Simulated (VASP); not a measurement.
# SrMg (Pm-3m) in VASP: further runs

One crystal, SrMg, is run at these levels: PBEsol+D3(BJ); tasks: single point.

All numbers are computed with VASP 6.6.1; they aren't measurements. Logs are shortened: lines on timing, memory, paths and dates and some standing lists are left out, and cuts for length are marked.

### 1 Starting point

The structure is cubic, space group Pm-3m (No. 221). The conventional cell has a = 4.105 Å, b = 4.105 Å, c = 4.105 Å, α = 90.00°, β = 90.00°, γ = 90.00°. Sr (site symmetry m-3m) is surrounded by 8 Mg at 3.55 Å. Around Mg (site symmetry m-3m) lie 8 Sr at 3.55 Å.

The cell comes from a database or a generator and needn't be the stable form of this composition.

### 2 Single point, PBEsol+D3(BJ)

Contents of INCAR:

```
ALGO = Normal
EDIFF = 1E-7
ENCUT = 520
GGA = PS
ISIF = 2
ISMEAR = -1
IVDW = 12
LASPH = T
LCHARG = T
LELF = T
LREAL = F
LVHAR = T
LWAVE = F
NBANDS = 13
NELM = 80
PREC = Accurate
SIGMA = 0.1
```

Contents of KPOINTS:

```
k-points
0
Gamma
  7 7 7
```

Contents of POSCAR:

```
SrMg
1.0
    4.1047773039      0.0000000000      0.0000000000
    0.0000000000      4.1047773039      0.0000000000
    0.0000000000      0.0000000000      4.1047773039
Sr Mg
1 1
Direct
    0.5000000000      0.5000000000      0.5000000000
    0.0000000000      0.0000000000      0.0000000000
```

Potentials or basis: VASP PAW PBE potentials, release 64 (Sr_sv, Mg).

The run is started by

```console
cat potpaw_PBE.64/Sr_sv/POTCAR potpaw_PBE.64/Mg/POTCAR > POTCAR
mpirun -np 1 vasp_std > vasp.out
```

OUTCAR:

```text
EDIFF = 1E-7
   ENCUT = 520
   GGA = PS
   ISIF = 2
   ISMEAR = -1
   IVDW = 12
   LASPH = T
   LREAL = F
   NELM = 80
   PREC = Accurate
 IVDW          = 12

 ion  position               nearest neighbor table
   1  0.500  0.500  0.500-   2 3.55   2 3.55   2 3.55   2 3.55   2 3.55   2 3.55   2 3.55   2 3.55

   2  0.000  0.000  0.000-   1 3.55   1 3.55   1 3.55   1 3.55   1 3.55   1 3.55   1 3.55   1 3.55

  LATTYP: Found a simple cubic cell.
 ALAT       =     4.1047773039

  Lattice vectors:

 A1 = (   4.1047773039,   0.0000000000,   0.0000000000)
 A2 = (   0.0000000000,   4.1047773039,   0.0000000000)
 A3 = (   0.0000000000,   0.0000000000,   4.1047773039)

Analysis of symmetry for initial positions (statically):
=====================================================================
 Subroutine PRICEL returns:
 Original cell was already a primitive cell.

 Routine SETGRP: Setting up the symmetry group for a
 simple cubic supercell.

 Subroutine GETGRP returns: Found 48 space group operations
 (whereof 48 operations were pure point group operations)
 out of a pool of 48 trial point group operations.

The static configuration has the point symmetry O_h .

Analysis of symmetry for dynamics (positions and initial velocities):
=====================================================================
 Subroutine PRICEL returns:
 Original cell was already a primitive cell.

 Routine SETGRP: Setting up the symmetry group for a
 simple cubic supercell.

 Subroutine GETGRP returns: Found 48 space group operations
 (whereof 48 operations were pure point group operations)
 out of a pool of 48 trial point group operations.

The dynamic configuration has the point symmetry O_h .

 Subroutine INISYM returns: Found 48 space group operations
 (whereof 48 operations are pure point group operations),
 and found     1 'primitive' translations

----------------------------------------------------------------------------------------

                                     Primitive cell

  volume of cell :      69.1622

  direct lattice vectors                    reciprocal lattice vectors
     4.104777304  0.000000000  0.000000000     0.243618576  0.000000000  0.000000000
     0.000000000  4.104777304  0.000000000     0.000000000  0.243618576  0.000000000
     0.000000000  0.000000000  4.104777304     0.000000000  0.000000000  0.243618576

  length of vectors
     4.104777304  4.104777304  4.104777304     0.243618576  0.243618576  0.243618576

  position of ions in fractional coordinates (direct lattice)
     0.500000000  0.500000000  0.500000000
     0.000000000  0.000000000  0.000000000

  ion indices of the primitive-cell ions
   primitive index   ion index
                 1           1
                 2           2

----------------------------------------------------------------------------------------

 KPOINTS: k-points

Automatic generation of k-mesh.
 Grid dimensions read from file:
 generate k-points for:    7    7    7

 Generating k-lattice:

  Cartesian coordinates                     Fractional coordinates (reciprocal lattice)
     0.034802654  0.000000000  0.000000000     0.142857143  0.000000000  0.000000000
     0.000000000  0.034802654  0.000000000     0.000000000  0.142857143  0.000000000
     0.000000000  0.000000000  0.034802654     0.000000000  0.000000000  0.142857143

  Length of vectors
     0.034802654  0.034802654  0.034802654

  Shift w.r.t. Gamma in fractional coordinates (k-lattice)
     0.000000000  0.000000000  0.000000000

 Subroutine IBZKPT returns following result:
 ===========================================

 Found     20 irreducible k-points:

 Following reciprocal coordinates:
            Coordinates               Weight
  0.000000  0.000000  0.000000      1.000000
  0.142857  0.000000  0.000000      6.000000
  0.285714  0.000000  0.000000      6.000000
  0.428571  0.000000  0.000000      6.000000
  0.142857  0.142857  0.000000     12.000000
  0.285714  0.142857  0.000000     24.000000
[... 12 lines left out ...]
  0.428571  0.428571  0.285714     24.000000
  0.428571  0.428571  0.428571      8.000000
   k-points           NKPTS =     20   k-points in BZ     NKDIM =     20   number of bands    NBANDS=     13
   number of dos      NEDOS =    301   number of ions     NIONS =      2
   total plane-waves  NPLWV =  32768
   dimension x,y,z NGX =    32 NGY =   32 NGZ =   32
   dimension x,y,z NGXF=    64 NGYF=   64 NGZF=   64
   ions per type =               1   1
   NGX,Y,Z   is equivalent  to a cutoff of  12.96, 12.96, 12.96 a.u.
   NGXF,Y,Z  is equivalent  to a cutoff of  25.92, 25.92, 25.92 a.u.
 SYSTEM =  unknown system
   PREC   = accura    normal or accurate (medium, high low for compatibility)
   ISTART =      0    job   : 0-new  1-cont  2-samecut
   ICHARG =      2    charge: 1-file 2-atom 10-const
   ISPIN  =      1    spin polarized calculation?
   LNONCOLLINEAR =      F non collinear calculations
   LSORBIT =      F    spin-orbit coupling
   LASPH  =      T    aspherical Exc in radial PAW
   ENCUT  =  520.0 eV  38.22 Ry    6.18 a.u.   7.63  7.63  7.63*2*pi/ulx,y,z
   NELM   =     80;   NELMIN=  2; NELMDL= -5     # of ELM steps
   EDIFF  = 0.1E-06   stopping-criterion for ELM
   LREAL  =      F    real-space projection
   EDIFFG = 0.1E-05   stopping-criterion for IOM
   NSW    =      0    number of steps for IOM
   IBRION =     -1    ionic relax: 0-MD 1-quasi-New 2-CG
   NFREE  =      0    steps in history (QN), initial steepest desc. (CG)
   ISIF   =      2    stress and relaxation
   ISYM   =      2    0-nonsym 1-usesym 2-fastsym
   POTIM  = 0.5000    time-step for ionic-motion
   TEBEG  =    0.0;   TEEND  =   0.0 temperature during run
   PSTRESS=    0.0 pullay stress
   NELECT =      12.0000    total number of electrons
   NUPDOWN=      -1.0000    fix difference up-down
   EMIN   =  10.00;   EMAX   =-10.00  energy-range for DOS
   EFERMI =   0.00;   METHOD = LEGACY
   ISMEAR =    -1;   SIGMA  =   0.10  broadening in eV -4-tet -1-fermi 0-gaus
   EFERMI_NEDOS =   21; number of points for ismear=-14 and -15
   IALGO  =     38    algorithm
   IMIX   =      4    mixing-type and parameters
     AMIX     =   0.40;   BMIX     =  1.00
     AMIX_MAG =   1.60;   BMIX_MAG =  1.00
  volume/ion in A,a.u.               =      34.58       233.36
  Fermi-wavevector in a.u.,A,eV,Ry     =   0.913087  1.725485 11.343564  0.833728
  Thomas-Fermi vector in A             =   2.037558
   LORBIT       =      0    0 simple, 1 ext, 2 COOP (PROOUT), +10 PAW based schemes
   GGA     = PS    functional components
   LHFCALC =     F    Hartree Fock is set to
   AEXX    =    0.0000 exact exchange contribution
   IVDW    =    12    specifies the selected vdW correction
   LEPSILON=     F    determine dielectric tensor
   LRPA    =     F    only Hartree local field effects (RPA)
 non-spin polarized calculation
  energy-cutoff  :      520.00
  volume of cell :       69.16
 maximum number of plane-waves:      1876
 NGX is ok and might be reduce to    32
   NGX = 15   NGY = 15   NGZ = 15

 number of electron      12.0000000 magnetization

 Free energy of the ion-electron system (eV)
  ---------------------------------------------------
  ext. energy  EPLUGINS =         0.00000000
  ---------------------------------------------------
  free energy    TOTEN  =        -3.70386612 eV

  energy without entropy =       -3.64519655  energy(sigma->0) =       -3.67453134

 E-fermi :   1.9805     XC(G=0):  -8.1979

 val. band max:        1.9485734936   @ k =   0.4286   0.4286   0.1429
 cond. band min:       2.0010129410   @ k =   0.2857   0.2857   0.1429
 fundamental gap:      0.0524394474
 Fermi energy:         1.9805387537

 k-point     1 :       0.0000    0.0000    0.0000
  band No.  band energies     occupation
      1     -33.7408      2.00000
      2     -15.7158      2.00000
      3     -15.7158      2.00000
      4     -15.7158      2.00000
      5      -2.8901      2.00000
      6       2.8224      0.00044
      7       2.8224      0.00044
      8       5.8930      0.00000
      9       5.8930      0.00000
     10       5.8930      0.00000
     11       6.7098      0.00000
     12       6.7098      0.00000
     13       6.7098      0.00000

 k-point     2 :       0.1429    0.0000    0.0000
  band No.  band energies     occupation
      1     -33.7391      2.00000
      2     -15.7502      2.00000
      3     -15.7128      2.00000
      4     -15.7128      2.00000
      5      -2.6697      2.00000
      6       2.5415      0.00730
      7       2.9491      0.00012
      8       5.3348      0.00000
      9       5.3348      0.00000
     10       5.6440      0.00000
     11       6.7710      0.00000
     12       7.3254      0.00000
     13       7.3254      0.00000

 k-point     3 :       0.2857    0.0000    0.0000
  band No.  band energies     occupation
      1     -33.7355      2.00000
      2     -15.8261      2.00000
      3     -15.7060      2.00000
      4     -15.7060      2.00000
      5      -2.0393      2.00000
      6       1.5196      1.98027
      7       3.2879      0.00000
      8       4.6882      0.00000
      9       4.6882      0.00000
     10       6.1182      0.00000
     11       6.9181      0.00000
     12       8.2052      0.00000
     13       8.2154      0.00000
[... 241 lines left out ...]
 k-point    19 :       0.4286    0.4286    0.2857
  band No.  band energies     occupation
      1     -33.7193      2.00000
      2     -15.8477      2.00000
      3     -15.8467      2.00000
      4     -15.7853      2.00000
      5       0.3416      2.00000
      6       1.6748      1.91022
      7       1.7135      1.87052
      8       3.7539      0.00000
      9       4.4789      0.00000
     10       5.1219      0.00000
     11       5.2358      0.00000
     12       8.2518      0.00000
     13       8.4734      0.00000

 k-point    20 :       0.4286    0.4286    0.4286
  band No.  band energies     occupation
      1     -33.7165      2.00000
      2     -15.8403      2.00000
      3     -15.8391      2.00000
      4     -15.8391      2.00000
      5       0.9177      1.99995
      6       1.5325      1.97760
      7       1.5325      1.97760
      8       3.4275      0.00000
      9       4.7903      0.00000
     10       5.1272      0.00000
     11       5.1272      0.00000
     12       8.4052      0.00000
     13       8.4052      0.00000

------------------------ aborting loop because EDIFF is reached ----------------------------------------

 Edisp (eV)   -0.52070

 E8    (eV) :    -0.3769

  FORCE on cell =-STRESS in cart. coord.  units (eV):
  Direction    XX          YY          ZZ          XY          YZ          ZX
  --------------------------------------------------------------------------------------
  -------------------------------------------------------------------------------------
  Total      -0.31608    -0.31608    -0.31608     0.00000     0.00000    -0.00000
  in kB      -7.32219    -7.32219    -7.32219     0.00000     0.00000    -0.00000
  external pressure =       -7.32 kB  Pullay stress =        0.00 kB

 VOLUME and BASIS-vectors are now :
 -----------------------------------------------------------------------------
  energy-cutoff  :      520.00
  volume of cell :       69.16
      direct lattice vectors                 reciprocal lattice vectors
     4.104777304  0.000000000  0.000000000     0.243618576  0.000000000  0.000000000
     0.000000000  4.104777304  0.000000000     0.000000000  0.243618576  0.000000000
     0.000000000  0.000000000  4.104777304     0.000000000  0.000000000  0.243618576

 POSITION                                       TOTAL-FORCE (eV/Angst)
 -----------------------------------------------------------------------------------
      2.05239      2.05239      2.05239         0.000000      0.000000      0.000000
      0.00000      0.00000      0.00000         0.000000      0.000000      0.000000
 -----------------------------------------------------------------------------------
    total drift:                                0.000000     -0.000000     -0.000000

  FREE ENERGIE OF THE ION-ELECTRON SYSTEM (eV)
  ---------------------------------------------------
  free  energy   TOTEN  =        -4.2245619117 eV

  energy  without entropy=       -4.1658923439  energy(sigma->0) =       -4.19522713
```

It took 7.7 s on 1 thread of Intel Xeon 6975P-C (Granite Rapids), shared host; peak memory 0.19 GiB.

What came out:

- Free energy: -4.2246 eV
- Pressure: -0.7 GPa
- Band gap on the k mesh: none (metal or under the smearing width)
- Dispersion energy per atom: -0.260 eV

Caveat: three body term missing; the PAW data sets were made with another functional, which shifts forces and pressure a little; pairwise dispersion overbinds metals, which lowers pressure and volume.

### 3 Single point, PBEsol+D3(BJ)

This run uses another cell than the first one, of 35.32 Å³/atom, 1.021 times its volume.

Contents of INCAR:

```
PREC = Accurate
ENCUT = 520
EDIFF = 1E-6
ISMEAR = -1
SIGMA = 0.1
LREAL = False
LASPH = True
NELM = 60
ALGO = Normal
ISIF = 2
LWAVE = False
LCHARG = False
GGA = PS
IVDW = 12
NBANDS = 13
```

Contents of KPOINTS:

```
Automatic mesh
0
Gamma
  7 7 7
```

Contents of POSCAR:

```
SrMg
1.0
    4.1336851388      0.0000000000      0.0000000000
    0.0000000000      4.1336851388      0.0000000000
    0.0000000000      0.0000000000      4.1336851388
Sr Mg
1 1
Direct
    0.5000000000      0.5000000000      0.5000000000
    0.0000000000      0.0000000000      0.0000000000
```

Potentials or basis: VASP PAW PBE potentials, release 64 (Sr_sv, Mg).

The run is started by

```console
cat potpaw_PBE.64/Sr_sv/POTCAR potpaw_PBE.64/Mg/POTCAR > POTCAR
mpirun -np 1 vasp_std > vasp.out
```

OUTCAR:

```text
PREC = Accurate
   ENCUT = 520
   EDIFF = 1E-6
   ISMEAR = -1
   LREAL = False
   LASPH = True
   NELM = 60
   ISIF = 2
   GGA = PS
   IVDW = 12
 IVDW          = 12

 ion  position               nearest neighbor table
   1  0.500  0.500  0.500-   2 3.58   2 3.58   2 3.58   2 3.58   2 3.58   2 3.58   2 3.58   2 3.58

   2  0.000  0.000  0.000-   1 3.58   1 3.58   1 3.58   1 3.58   1 3.58   1 3.58   1 3.58   1 3.58

  LATTYP: Found a simple cubic cell.
 ALAT       =     4.1336851388

[... 503 lines left out ...]
------------------------ aborting loop because EDIFF is reached ----------------------------------------

 Edisp (eV)   -0.50934

 E8    (eV) :    -0.3686

  FORCE on cell =-STRESS in cart. coord.  units (eV):
  Direction    XX          YY          ZZ          XY          YZ          ZX
  --------------------------------------------------------------------------------------
  -------------------------------------------------------------------------------------
  Total      -0.50250    -0.50250    -0.50250    -0.00000    -0.00000    -0.00000
  in kB     -11.39822   -11.39822   -11.39822    -0.00000    -0.00000    -0.00000
  external pressure =      -11.40 kB  Pullay stress =        0.00 kB

 VOLUME and BASIS-vectors are now :
 -----------------------------------------------------------------------------
  energy-cutoff  :      520.00
  volume of cell :       70.63
      direct lattice vectors                 reciprocal lattice vectors
     4.133685139  0.000000000  0.000000000     0.241914893  0.000000000  0.000000000
     0.000000000  4.133685139  0.000000000     0.000000000  0.241914893  0.000000000
     0.000000000  0.000000000  4.133685139     0.000000000  0.000000000  0.241914893

 POSITION                                       TOTAL-FORCE (eV/Angst)
 -----------------------------------------------------------------------------------
      2.06684      2.06684      2.06684         0.000000      0.000000      0.000000
      0.00000      0.00000      0.00000         0.000000      0.000000      0.000000
 -----------------------------------------------------------------------------------
    total drift:                                0.000000     -0.000000     -0.000000

  FREE ENERGIE OF THE ION-ELECTRON SYSTEM (eV)
  ---------------------------------------------------
  free  energy   TOTEN  =        -4.2159622534 eV

  energy  without entropy=       -4.1569994120  energy(sigma->0) =       -4.18648083
```

OSZICAR:

```text
N       E                     dE             d eps       ncg     rms          rms(c)
DAV:   1     0.441982679749E+02    0.44198E+02   -0.53564E+03   520   0.744E+02
DAV:   2    -0.639877679365E+00   -0.44838E+02   -0.43573E+02   666   0.159E+02
DAV:   3    -0.364395676770E+01   -0.30041E+01   -0.29891E+01   917   0.310E+01
DAV:   4    -0.373049152462E+01   -0.86535E-01   -0.86477E-01   648   0.406E+00
DAV:   5    -0.373331759884E+01   -0.28261E-02   -0.28260E-02   779   0.563E-01    0.160E+01
DAV:   6    -0.371526590410E+01    0.18052E-01   -0.18564E-02   620   0.109E+00    0.885E+00
DAV:   7    -0.370704603167E+01    0.82199E-02   -0.27006E-02   615   0.133E+00    0.401E-01
DAV:   8    -0.370659689056E+01    0.44914E-03   -0.22207E-03   798   0.279E-01    0.113E-01
DAV:   9    -0.370661241564E+01   -0.15525E-04   -0.34281E-05   680   0.429E-02    0.233E-02
DAV:  10    -0.370661914152E+01   -0.67259E-05   -0.96713E-06   822   0.177E-02    0.107E-02
DAV:  11    -0.370661902239E+01    0.11913E-06   -0.10719E-07   385   0.258E-03
   1 F= -.42159623E+01 E0= -.41864808E+01  d E =-.589628E-01
```

Wall time 6.7 s (1 thread of Intel Xeon 6975P-C (Granite Rapids), shared host); peak memory 0.18 GiB.

Results:

- Free energy: -4.2160 eV
- Pressure: -1.1 GPa
- Band gap on the k mesh: none (metal or under the smearing width)
- Dispersion energy per atom: -0.255 eV

Caveat: three body term missing; the PAW data sets were made with another functional, which shifts forces and pressure a little; pairwise dispersion overbinds metals, which lowers pressure and volume.

### 4 Single point, PBEsol+D3(BJ)

This run uses another cell than the first one, of 36.05 Å³/atom, 1.043 times its volume.

Contents of INCAR:

```
SYSTEM = SrMg
  PREC = Accurate
  ENCUT = 520
  EDIFF = 1E-6
  ISMEAR = -1
  SIGMA = 0.1
  LREAL = .False.
  LASPH = .True.
  NELM = 100
  ALGO = Normal
  ISIF = 2
  LWAVE = .False.
  LCHARG = .False.
  GGA = PS
  IVDW = 12
  NBANDS = 13
```

Contents of KPOINTS:

```
regular mesh
0
Gamma
  7 7 7
  0 0 0
```

Contents of POSCAR:

```
SrMg
1.0
    4.1621942130      0.0000000000      0.0000000000
    0.0000000000      4.1621942130      0.0000000000
    0.0000000000      0.0000000000      4.1621942130
Sr Mg
1 1
Direct
    0.5000000000      0.5000000000      0.5000000000
    0.0000000000      0.0000000000      0.0000000000
```

The run is started by

```console
cat potpaw_PBE.64/Sr_sv/POTCAR potpaw_PBE.64/Mg/POTCAR > POTCAR
mpirun -np 1 vasp_std > vasp.out
```

It took 6.4 s on 1 thread of Intel Xeon 6975P-C (Granite Rapids), shared host; peak memory 0.19 GiB.

The run converged. Its results:

| Property | Result |
| --- | --- |
| Free energy | -4.2038 eV |
| Pressure | -1.5 GPa |
| Band gap on the k mesh | none (metal or under the smearing width) |
| Dispersion energy per atom | -0.249 eV |

Levels at points of the mesh, in eV from the Fermi level:
```
           k point  band 3  band 4  band 5  band 6  band 7  band 8  band 9  band 10
(0.00, 0.00, 0.00)  -17.79  -17.79   -4.77    0.88    0.88    3.77    3.77     3.77
```

Caveat: three body term missing; the PAW data sets were made with another functional, which shifts forces and pressure a little; pairwise dispersion overbinds metals, which lowers pressure and volume.

(Part 1 of 2 ends here.)
